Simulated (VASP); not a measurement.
# K3V3O8 (C2/m) in VASP: electric field gradients with PBEsol+U

Aim: the electric field gradients of K3V3O8 with PBEsol+U.

Program: VASP 6.6.1. These are calculated values, not measurements. Logs are shortened: lines on timing, memory, paths and dates and some standing lists are left out, and cuts for length are marked.

### 1 The cell of the first run

The typed cell holds 14 atoms: a = 5.638 Å, b = 5.638 Å, c = 7.378 Å, α = 90.03°, β = 90.03°, γ = 60.00°.

### 2 Electric field gradients, PBEsol+U, collinear spin, ferromagnetic start

The input, INCAR:

```
SYSTEM = K3V3O8
ALGO     = Normal         ! electronic algorithm
EDIFF    = 1E-8           ! SCF threshold, eV
ENCUT    = 520            ! plane-wave cutoff, eV
GGA      = PS             ! functional
ISIF     = 2              ! what is computed and relaxed
ISMEAR   = -1             ! smearing method
ISPIN    = 2              ! spin polarisation
KPAR     = 4            
LASPH    = .True.         ! aspherical terms in the spheres
LCHARG   = .False.        ! write CHGCAR
LDAU     = .True.         ! DFT+U
LDAUJ    = 0 0 0        
LDAUL    = 2 -1 -1        ! shell
LDAUPRINT= 1            
LDAUTYPE = 2            
LDAUU    = 3.25 0 0       ! U, eV
LEFG     = .True.       
LMAXMIX  = 4              ! l up to which the mixer works
LORBIT   = 11             ! projections on sites
LREAL    = .False.        ! projectors in reciprocal space
LWAVE    = .False.        ! write WAVECAR
MAGMOM   = 0.7 0.7 0.7 0 0 0 0 0 0 0 0 0 0 0 ! initial moments
NBANDS   = 74             ! bands
NELM     = 150            ! most SCF steps
PREC     = Accurate       ! precision mode
SIGMA    = 0.02           ! smearing width, eV
```

The input, KPOINTS:

```
k-points
0
Gamma
  5 5 4
  0 0 0
```

The input, POSCAR:

```
K3V3O8
1.0
    4.8831388160     -2.8190762253      0.0000000000
    4.8831388160      2.8190762253      0.0000000000
   -0.0046729793      0.0000000000      7.3777738206
V K O
3 3 8
Direct
    0.6665052984      0.6665052984      0.2564387553
    0.3334947016      0.3334947016      0.7435612447
    0.0000000000      0.0000000000      0.5000000000
    0.6669661462      0.6669661462      0.6844788159
    0.3330338538      0.3330338538      0.3155211841
    0.0000000000      0.0000000000      0.0000000000
    0.1667250702      0.6672904627      0.6616716274
    0.1667293693      0.1667293693      0.6610359059
    0.6672904627      0.1667250702      0.6616716274
    0.3327095373      0.8332749298      0.3383283726
    0.8332706307      0.8332706307      0.3389640941
    0.8332749298      0.3327095373      0.3383283726
    0.6667208885      0.6667208885      0.0327190600
    0.3332791115      0.3332791115      0.9672809400
```

Potentials or basis: VASP PAW PBE potentials, release 64 (V_sv, K_sv, O).

Run with:

```console
$ cat potpaw_PBE.64/V_sv/POTCAR potpaw_PBE.64/K_sv/POTCAR potpaw_PBE.64/O/POTCAR > POTCAR
$ mpirun -np 4 vasp_std > vasp.out
```

OUTCAR:

```text
SYSTEM = K3V3O8
   EDIFF = 1E-8
   ENCUT = 520
   GGA = PS
   ISIF = 2
   ISMEAR = -1
   ISPIN = 2
   LASPH = .True.
   LORBIT = 11
   LREAL = .False.
   NELM = 150
   PREC = Accurate

 ion  position               nearest neighbor table
   1  0.667  0.667  0.256-  13 1.65  11 1.74  12 1.74  10 1.74   4 3.16   5 3.28   5 3.28   5 3.29

   2  0.333  0.333  0.744-  14 1.65   8 1.74   9 1.74   7 1.74   5 3.16   4 3.28   4 3.28   4 3.29

   3  0.000  0.000  0.500-   8 2.02  11 2.02   9 2.02  10 2.02   7 2.02  12 2.02
   4  0.667  0.667  0.684-  13 2.57   9 2.82   7 2.82   8 2.82   8 2.82   7 2.82   9 2.82   1 3.16
                             2 3.28   2 3.28   2 3.29
   5  0.333  0.333  0.316-  14 2.57  12 2.82  10 2.82  11 2.82  11 2.82  12 2.82  10 2.82   2 3.16
                             1 3.28   1 3.28   1 3.29
   6  0.000  0.000  0.000-
   7  0.167  0.667  0.662-   2 1.74   3 2.02   4 2.82   4 2.82
   8  0.167  0.167  0.661-   2 1.74   3 2.02   4 2.82   4 2.82
   9  0.667  0.167  0.662-   2 1.74   3 2.02   4 2.82   4 2.82
  10  0.333  0.833  0.338-   1 1.74   3 2.02   5 2.82   5 2.82
  11  0.833  0.833  0.339-   1 1.74   3 2.02   5 2.82   5 2.82
  12  0.833  0.333  0.338-   1 1.74   3 2.02   5 2.82   5 2.82
  13  0.667  0.667  0.033-   1 1.65   4 2.57
  14  0.333  0.333  0.967-   2 1.65   5 2.57

  LATTYP: Found a base centered monoclinic cell.
 ALAT       =     9.7662776320
 B/A-ratio  =     0.5773082297
 C/A-ratio  =     0.7554337055
 COS(beta)  =    -0.0006333860

  Lattice vectors:

 A1 = (   4.8831388160,  -2.8190762253,   0.0000000000)
 A2 = (   4.8831388160,   2.8190762253,   0.0000000000)
 A3 = (  -0.0046729793,   0.0000000000,   7.3777738206)

Analysis of symmetry for initial positions (statically):
=====================================================================
 Subroutine PRICEL returns:
 Original cell was already a primitive cell.

 Routine SETGRP: Setting up the symmetry group for a
 base centered monoclinic supercell.

 Subroutine GETGRP returns: Found  4 space group operations
 (whereof  4 operations were pure point group operations)
 out of a pool of  4 trial point group operations.

The static configuration has the point symmetry C_2h.

Analysis of symmetry for dynamics (positions and initial velocities):
=====================================================================
 Subroutine PRICEL returns:
 Original cell was already a primitive cell.

 Routine SETGRP: Setting up the symmetry group for a
 base centered monoclinic supercell.

 Subroutine GETGRP returns: Found  4 space group operations
 (whereof  4 operations were pure point group operations)
 out of a pool of  4 trial point group operations.
[... 3810 lines left out ...]
---------------------------------------------------------------------
   1      14.375    14.358   -28.733     0.000     0.138     0.000
   2      14.375    14.358   -28.733     0.000     0.138    -0.000
   3     -34.793   -34.650    69.444    -0.000     0.039    -0.000
   4      -1.912    -1.799     3.712    -0.000     0.173     0.000
   5      -1.912    -1.799     3.712     0.000     0.173     0.000
   6       7.405     7.197   -14.601    -0.000    -0.145    -0.000
   7      -3.587    10.609    -7.022    12.363   -11.952   -20.741
   8      17.708   -10.685    -7.023    -0.000    23.933    -0.000
   9      -3.587    10.609    -7.022   -12.363   -11.952    20.741
  10      -3.587    10.609    -7.022   -12.363   -11.952    20.741
  11      17.708   -10.685    -7.023    -0.000    23.933     0.000
  12      -3.587    10.609    -7.022    12.363   -11.952   -20.741
  13      -3.235    -3.216     6.451    -0.000    -0.011    -0.000
  14      -3.235    -3.216     6.451    -0.000    -0.011     0.000
---------------------------------------------------------------------

 Electric field gradients after diagonalization (V/A^2)
 (convention: |V_zz| > |V_xx| > |V_yy|)
----------------------------------------------------------------------
 ion       V_xx      V_yy      V_zz     asymmetry (V_yy - V_xx)/ V_zz
----------------------------------------------------------------------
   1      14.375    14.358   -28.733       0.001
   2      14.375    14.358   -28.733       0.001
   3     -34.793   -34.650    69.444       0.002
   4      -1.918    -1.799     3.717       0.032
   5      -1.918    -1.799     3.717       0.032
   6       7.406     7.197   -14.602       0.014
   7     -21.584   -10.745    32.329       0.335
   8     -21.596   -10.685    32.282       0.338
   9     -21.584   -10.745    32.329       0.335
  10     -21.584   -10.745    32.329       0.335
  11     -21.596   -10.685    32.282       0.338
  12     -21.584   -10.745    32.329       0.335
  13      -3.235    -3.216     6.451       0.003
  14      -3.235    -3.216     6.451       0.003
----------------------------------------------------------------------

           NMR quadrupolar parameters

 Cq : quadrupolar parameter    Cq=e*Q*V_zz/h
 eta: asymmetry parameters     (V_yy - V_xx)/ V_zz
 Q  : nuclear electric quadrupole moment in mb (millibarn)
----------------------------------------------------------------------
 ion       Cq(MHz)       eta       Q (mb)
----------------------------------------------------------------------
   1      -0.069       0.001       1.000
   2      -0.069       0.001       1.000
   3       0.168       0.002       1.000
   4       0.009       0.032       1.000
   5       0.009       0.032       1.000
   6      -0.035       0.014       1.000
   7       0.078       0.335       1.000
   8       0.078       0.338       1.000
   9       0.078       0.335       1.000
  10       0.078       0.335       1.000
  11       0.078       0.338       1.000
  12       0.078       0.335       1.000
  13       0.016       0.003       1.000
  14       0.016       0.003       1.000
----------------------------------------------------------------------

 total charge

# of ion       s       p       d       tot
------------------------------------------
    1        2.417   6.483   3.256  12.156
    2        2.417   6.483   3.256  12.156
    3        2.224   6.236   2.822  11.281
    4        1.959   5.579   0.043   7.581
    5        1.959   5.579   0.043   7.581
    6        1.950   5.566   0.021   7.537
    7        1.564   3.463   0.000   5.027
    8        1.564   3.463   0.000   5.028
    9        1.564   3.463   0.000   5.027
   10        1.564   3.463   0.000   5.027
   11        1.564   3.463   0.000   5.028
   12        1.564   3.463   0.000   5.027
   13        1.586   3.396   0.000   4.982
   14        1.586   3.396   0.000   4.982
--------------------------------------------------
tot         25.483  63.497   9.440  98.421

 magnetization (x)

# of ion       s       p       d       tot
------------------------------------------
    1       -0.001   0.003   0.070   0.072
    2       -0.001   0.003   0.070   0.072
    3        0.013   0.014   1.778   1.805
    4        0.000  -0.000   0.000   0.000
    5        0.000  -0.000   0.000   0.000
    6       -0.000  -0.000   0.000   0.000
    7       -0.001  -0.012   0.000  -0.013
    8       -0.001  -0.012   0.000  -0.013
    9       -0.001  -0.012   0.000  -0.013
   10       -0.001  -0.012   0.000  -0.013
   11       -0.001  -0.012   0.000  -0.013
   12       -0.001  -0.012   0.000  -0.013
   13       -0.000  -0.004   0.000  -0.004
   14       -0.000  -0.004   0.000  -0.004
--------------------------------------------------
tot          0.003  -0.057   1.919   1.865
```

stdout:

```text
POSCAR found type information on POSCAR V K O
 POSCAR found :  3 types and      14 ions
 scaLAPACK will be used
 -----------------------------------------------------------------------------
|                                                                             |
|                                                                             |
|     You enforced a specific xc type in the INCAR file but a different       |
|     I HOPE YOU KNOW WHAT YOU ARE DOING!                                     |
|                                                                             |
 -----------------------------------------------------------------------------

 LDA part: xc-table for (Slater+PW92), standard interpolation
 POSCAR, INCAR and KPOINTS ok, starting setup
 FFT: planning ... GRIDC
 FFT: planning ... GRID_SOFT
 FFT: planning ... GRID
 WAVECAR not read
 entering main loop
ion   1

ion   2

ion   3

ion   4

ion   5

ion   6
[... 44 lines left out ...]
     0.0000293    -7.8443440    16.0532554     4.1259206     9.2467536     4.4987024
     0.0000403    -7.8443424    16.0532524     4.1259199     9.2467519     4.4987015
     0.0000555    -7.8443396    16.0532474     4.1259185     9.2467490     4.4986999
     0.0000765    -7.8443350    16.0532388     4.1259163     9.2467440     4.4986972

ion  13

ion  14
```

It took 17 min on 4 MPI ranks of Intel Xeon Platinum 8259CL at 2.50GHz (Skylake/Cascade Lake), shared host; peak memory 0.85 GiB.

Results:

```
Free energy                                           : -97.5005 eV
Pressure                                              : 1.9 GPa
Largest force                                         : 0.561 eV/Å
Band gap on the k mesh                                : 1.69 eV
Net moment                                            : 2.00 μB per cell
Site moments                                          : V +0.07, +1.80 (each value once); K +0.00; O -0.01, -0.00 (each value once) μB
Largest electric field gradient by atom               : V -28.7, +69.4 (each value once); K +3.7, -14.6 (each value once); O +32.3, +6.5 (each value once) V/Å²
Valence electrons inside the program's atomic spheres : V 12.16, 11.28 (each value once); K 7.58, 7.54 (each value once); O 5.03, 4.98 (each value once)
```

Forces on the atoms (eV/Å):
```
V   -0.004  0.000  0.118
V    0.004  0.000 -0.118
V    0.000  0.000  0.000
K   -0.005  0.000  0.012
K    0.005  0.000 -0.012
K    0.000  0.000  0.000
O    0.158  0.274 -0.090
O   -0.314  0.000 -0.089
O    0.158 -0.274 -0.090
O   -0.158  0.274  0.090
O    0.314  0.000  0.089
O   -0.158 -0.274  0.090
O    0.001  0.000 -0.561
O   -0.001  0.000  0.561
```

Stress tensor (GPa, compression positive):
```
1.83 0.00 0.01
0.00 1.84 0.00
0.01 0.00 2.05
```

Levels at points of the mesh, in eV from the valence-band top:
Spin up:
```tsv
k point	band 54	band 55	band 56	band 57	band 58	band 59	band 60	band 61	band 62	band 63
(0.00, 0.00, 0.00)	-1.60	-1.60	-1.43	-0.65	-0.64	1.77	2.37	2.38	2.74	2.74
(0.00, 0.00, 0.50)	-1.51	-1.50	-1.43	-0.53	-0.53	1.78	2.40	2.40	2.67	2.67
```
Spin down:
| k point | band 53 | band 54 | band 55 | band 56 | band 57 | band 58 | band 59 | band 60 |
| --- | --- | --- | --- | --- | --- | --- | --- | --- |
| (0.00, 0.00, 0.00) | -1.61 | -1.60 | -1.60 | -1.44 | 1.99 | 1.99 | 2.70 | 2.87 |
| (0.00, 0.00, 0.50) | -1.83 | -1.44 | -1.44 | -1.44 | 2.10 | 2.10 | 2.71 | 2.80 |

Electric field gradients, principal values (V/Å²):
```tsv
atom	least	middle	greatest (by size)
1 V	14.358	14.375	-28.733
2 V	14.358	14.375	-28.733
3 V	-34.650	-34.793	69.444
4 K	-1.799	-1.918	3.717
5 K	-1.799	-1.918	3.717
6 K	7.197	7.406	-14.602
7 O	-10.745	-21.584	32.329
8 O	-10.685	-21.596	32.282
9 O	-10.745	-21.584	32.329
10 O	-10.745	-21.584	32.329
11 O	-10.685	-21.596	32.282
12 O	-10.745	-21.584	32.329
13 O	-3.216	-3.235	6.451
14 O	-3.216	-3.235	6.451
```

Eigenvalues of the final occupation matrices:
| site | spin | trace | eigenvalues |
| --- | --- | --- | --- |
| site 1 d | 1 | 1.69 | 0.26 0.26 0.37 0.37 0.43 |
| site 1 d | 2 | 1.62 | 0.24 0.24 0.36 0.36 0.43 |
| site 2 d | 1 | 1.69 | 0.26 0.26 0.37 0.37 0.43 |
| site 2 d | 2 | 1.62 | 0.24 0.24 0.36 0.36 0.43 |
| site 3 d | 1 | 2.32 | 0.10 0.22 0.22 0.89 0.89 |
| site 3 d | 2 | 0.53 | 0.05 0.05 0.07 0.18 0.18 |

Caveat: without QUAD_EFG the Cq values of the log hold for a quadrupole moment of 1 mb, not for the nuclei; the PAW data sets were made with another functional, which shifts forces and pressure a little; an odd mesh through Γ misses points on the zone boundary, where band edges can lie.
